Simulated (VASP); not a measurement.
# ScCd (Pm-3m) in VASP: further runs, part 2 of 2

VASP 6.6.1.

### Step 4. Relaxation of cell and atoms, PBEsol

This run uses another cell than the first one, of 21.92 Å³/atom.

The input, INCAR:

```
PREC = Accurate ; ENCUT = 500
EDIFF = 1E-7 ; ISMEAR = -1
SIGMA = 0.1 ; LREAL = F
LASPH = T ; NELM = 120
ALGO = Normal ; ISIF = 3
LWAVE = F ; LCHARG = F
GGA = PS ; IBRION = 2
NSW = 60 ; EDIFFG = -0.01
GGA_COMPAT = F ; NELMIN = 4
```

The input, KPOINTS:

```
Automatic mesh
0
Gamma
  8 8 8
  0.5 0.5 0.5
```

The input, POSCAR:

```
ScCd
1.0
    3.5262555900      0.0000000000      0.0000000000
    0.0000000000      3.5262555900      0.0000000000
    0.0000000000      0.0000000000      3.5262555900
Sc Cd
1 1
Direct
    0.5000000000      0.5000000000      0.5000000000
    0.0000000000      0.0000000000      0.0000000000
```

Potentials or basis: VASP PAW PBE potentials, release 64 (Sc_sv, Cd).

Command:

```console
$ cat potpaw_PBE.64/Sc_sv/POTCAR potpaw_PBE.64/Cd/POTCAR > POTCAR
$ mpirun -np 1 vasp_std > vasp.out
```

OUTCAR:

```text
PREC = Accurate
   ENCUT = 500
   EDIFF = 1E-7
   ISMEAR = -1
   LREAL = F
   LASPH = T
   NELM = 120
   ISIF = 3
   GGA = PS
   IBRION = 2
   NSW = 60
   EDIFFG = -0.01
   NELMIN = 4

 ion  position               nearest neighbor table
   1  0.500  0.500  0.500-   2 3.05   2 3.05   2 3.05   2 3.05   2 3.05   2 3.05   2 3.05   2 3.05

   2  0.000  0.000  0.000-   1 3.05   1 3.05   1 3.05   1 3.05   1 3.05   1 3.05   1 3.05   1 3.05

  LATTYP: Found a simple cubic cell.
 ALAT       =     3.5262555900

  Lattice vectors:

 A1 = (   3.5262555900,   0.0000000000,   0.0000000000)
 A2 = (   0.0000000000,   3.5262555900,   0.0000000000)
 A3 = (   0.0000000000,   0.0000000000,   3.5262555900)

Analysis of symmetry for initial positions (statically):
=====================================================================
 Subroutine PRICEL returns:
 Original cell was already a primitive cell.

 Routine SETGRP: Setting up the symmetry group for a
 simple cubic supercell.

 Subroutine GETGRP returns: Found 48 space group operations
 (whereof 48 operations were pure point group operations)
 out of a pool of 48 trial point group operations.

The static configuration has the point symmetry O_h .

Analysis of symmetry for dynamics (positions and initial velocities):
=====================================================================
 Subroutine PRICEL returns:
 Original cell was already a primitive cell.

 Routine SETGRP: Setting up the symmetry group for a
 simple cubic supercell.

 Subroutine GETGRP returns: Found 48 space group operations
 (whereof 48 operations were pure point group operations)
 out of a pool of 48 trial point group operations.

The dynamic configuration has the point symmetry O_h .

 Subroutine INISYM returns: Found 48 space group operations
 (whereof 48 operations are pure point group operations),
[... 100 lines left out ...]
   TEBEG  =    0.0;   TEEND  =   0.0 temperature during run
   PSTRESS=    0.0 pullay stress
   NELECT =      23.0000    total number of electrons
   NUPDOWN=      -1.0000    fix difference up-down
   EMIN   =  10.00;   EMAX   =-10.00  energy-range for DOS
   EFERMI =   0.00;   METHOD = LEGACY
   ISMEAR =    -1;   SIGMA  =   0.10  broadening in eV -4-tet -1-fermi 0-gaus
   EFERMI_NEDOS =   21; number of points for ismear=-14 and -15
   IALGO  =     38    algorithm
   IMIX   =      4    mixing-type and parameters
     AMIX     =   0.40;   BMIX     =  1.00
     AMIX_MAG =   1.60;   BMIX_MAG =  1.00
  volume/ion in A,a.u.               =      21.92       147.95
  Fermi-wavevector in a.u.,A,eV,Ry     =   1.320293  2.494992 23.717317  1.743174
  Thomas-Fermi vector in A             =   2.450130
   LORBIT       =      0    0 simple, 1 ext, 2 COOP (PROOUT), +10 PAW based schemes
   GGA     = PS    functional components
   LHFCALC =     F    Hartree Fock is set to
   AEXX    =    0.0000 exact exchange contribution
   IVDW    =     0    specifies the selected vdW correction
   LEPSILON=     F    determine dielectric tensor
   LRPA    =     F    only Hartree local field effects (RPA)
 conjugate gradient relaxation of ions
 non-spin polarized calculation
  energy-cutoff  :      500.00
  volume of cell :       43.85
 maximum number of plane-waves:      1126
 NGX is ok and might be reduce to    28
   NGX = 13   NGY = 13   NGZ = 13

--------------------------------------- Ionic step        1  -------------------------------------------

 number of electron      23.0000006 magnetization

 Free energy of the ion-electron system (eV)
  ---------------------------------------------------
  ext. energy  EPLUGINS =         0.00000000
  ---------------------------------------------------
  free energy    TOTEN  =        -8.49653274 eV

  energy without entropy =       -8.42946384  energy(sigma->0) =       -8.46299829

------------------------ aborting loop because EDIFF is reached ----------------------------------------

  FORCE on cell =-STRESS in cart. coord.  units (eV):
  Direction    XX          YY          ZZ          XY          YZ          ZX
  --------------------------------------------------------------------------------------
  -------------------------------------------------------------------------------------
  Total       -0.6365179     -0.6365179     -0.6365179     -0.0000000      0.0000000     -0.0000000
  in kB      -23.2584007    -23.2584007    -23.2584007     -0.0000000      0.0000000     -0.0000000
  external PRESSURE =     -23.2584007 kB  Pullay stress =       0.0000000 kB
[... 59 lines left out ...]
--------------------------------------- Ionic step        3  -------------------------------------------

 number of electron      23.0000013 magnetization

 Free energy of the ion-electron system (eV)
  ---------------------------------------------------
  ext. energy  EPLUGINS =         0.00000000
  ---------------------------------------------------
  free energy    TOTEN  =        -8.50723761 eV

  energy without entropy =       -8.44047559  energy(sigma->0) =       -8.47385660

 E-fermi :   3.7128     XC(G=0): -10.9751

 val. band max:        3.7104101513   @ k =   0.1875   0.1875   0.0625
 cond. band min:       3.7466917745   @ k =   0.1875   0.1875   0.1875
 fundamental gap:      0.0362816232
 Fermi energy:         3.7127772775

 k-point     1 :       0.0625    0.0625    0.0625
  band No.  band energies     occupation
      1     -45.9629      2.00000
      2     -24.6331      2.00000
      3     -24.6320      2.00000
      4     -24.6320      2.00000
      5      -5.1414      2.00000
      6      -5.1414      2.00000
      7      -4.7113      2.00000
      8      -4.7113      2.00000
      9      -4.7034      2.00000
     10      -3.6022      2.00000
     11       3.8749      0.33015
     12       3.8749      0.33015
     13       5.9016      0.00000
     14       6.1267      0.00000
[... 370 lines left out ...]
  FREE ENERGIE OF THE ION-ELECTRON SYSTEM (eV)
  ---------------------------------------------------
  free  energy   TOTEN  =        -8.5072376052 eV

  energy  without entropy=       -8.4404755851  energy(sigma->0) =       -8.47385660

 reached required accuracy - stopping structural energy minimisation
```

Run time: 28 s. Hardware: 1 thread of Intel Xeon 8481C, shared host; peak memory 0.17 GiB.

What came out:

| Property | Result |
| --- | --- |
| Free energy | -8.5072 eV |
| Relaxed volume | 21.21 Å³/atom |
| Relaxed cell | a = 3.487 Å, b = 3.487 Å, c = 3.487 Å, α = 90.00°, β = 90.00°, γ = 90.00° |
| Space group after relaxing (to 0.1 Å) | Pm-3m (No. 221) |
| Energy gained by relaxing | 5.4 meV/atom |
| Ionic steps | 3 |
| Pressure after relaxing | 0.0 GPa |
| Band gap on the k mesh | zero (an odd number of electrons rules out a gap without spin polarisation) |

Step by step:
| step | energy change (eV) | largest force (eV/Å) | pressure (GPa) | volume (Å³) |
| --- | --- | --- | --- | --- |
| 1 | 0.0000 | 0.0000 | -2.33 | 43.85 |
| 2 | -0.0089 | 0.0000 | 1.03 | 41.86 |
| 3 | -0.0107 | 0.0000 | 0.00 | 42.42 |

Final structure:
```yaml
crystal:
  lattice:
    - [3.48747, 0.00000, 0.00000]
    - [0.00000, 3.48747, 0.00000]
    - [0.00000, 0.00000, 3.48747]
  atoms:
    - { symbol: Sc, position: [0.50000, 0.50000, 0.50000] }
    - { symbol: Cd, position: [0.00000, 0.00000, 0.00000] }
```

Levels at points of the mesh, in eV from the Fermi level:
| k point | band 9 | band 10 | band 11 | band 12 | band 13 | band 14 | band 15 |
| --- | --- | --- | --- | --- | --- | --- | --- |
| (0.06, 0.06, 0.06) | -8.42 | -7.31 | 0.16 | 0.16 | 2.19 | 2.41 | 2.41 |

Caveat: the PAW data sets were made with another functional, which shifts forces and pressure a little.

### Step 5. Summary

| task | level | potentials or basis | cell | gap on the mesh (eV) | pressure (GPa) |
| --- | --- | --- | --- | --- | --- |
| single point | PBEsol+D3(BJ) | VASP PAW PBE potentials, release 64 (Sc_sv, Cd) | a = 3.433 Å, 2 atoms | none | 0.1 |
| single point | LDA | VASP PAW LDA potentials, release 64 (Sc_sv, Cd) | a = 3.438 Å, 2 atoms | none | 0.3 |
| relaxation of cell and atoms | PBEsol | VASP PAW PBE potentials, release 64 (Sc_sv, Cd) | relaxed from a = 3.526 Å, 2 atoms | none | 0.0 |

Alike in all rows: no spin polarisation; k mesh 8 × 8 × 8, shifted; cutoff (eV) 500; smearing fermi-dirac 0.1 eV.

Caveats: the PAW data sets were made with another functional, which shifts forces and pressure a little (at least some runs).

Total energies depend on the potentials used, so only differences within one code and one set of settings carry meaning.

The gap in the log of VASP goes by the Fermi energy; the results here count the filled bands.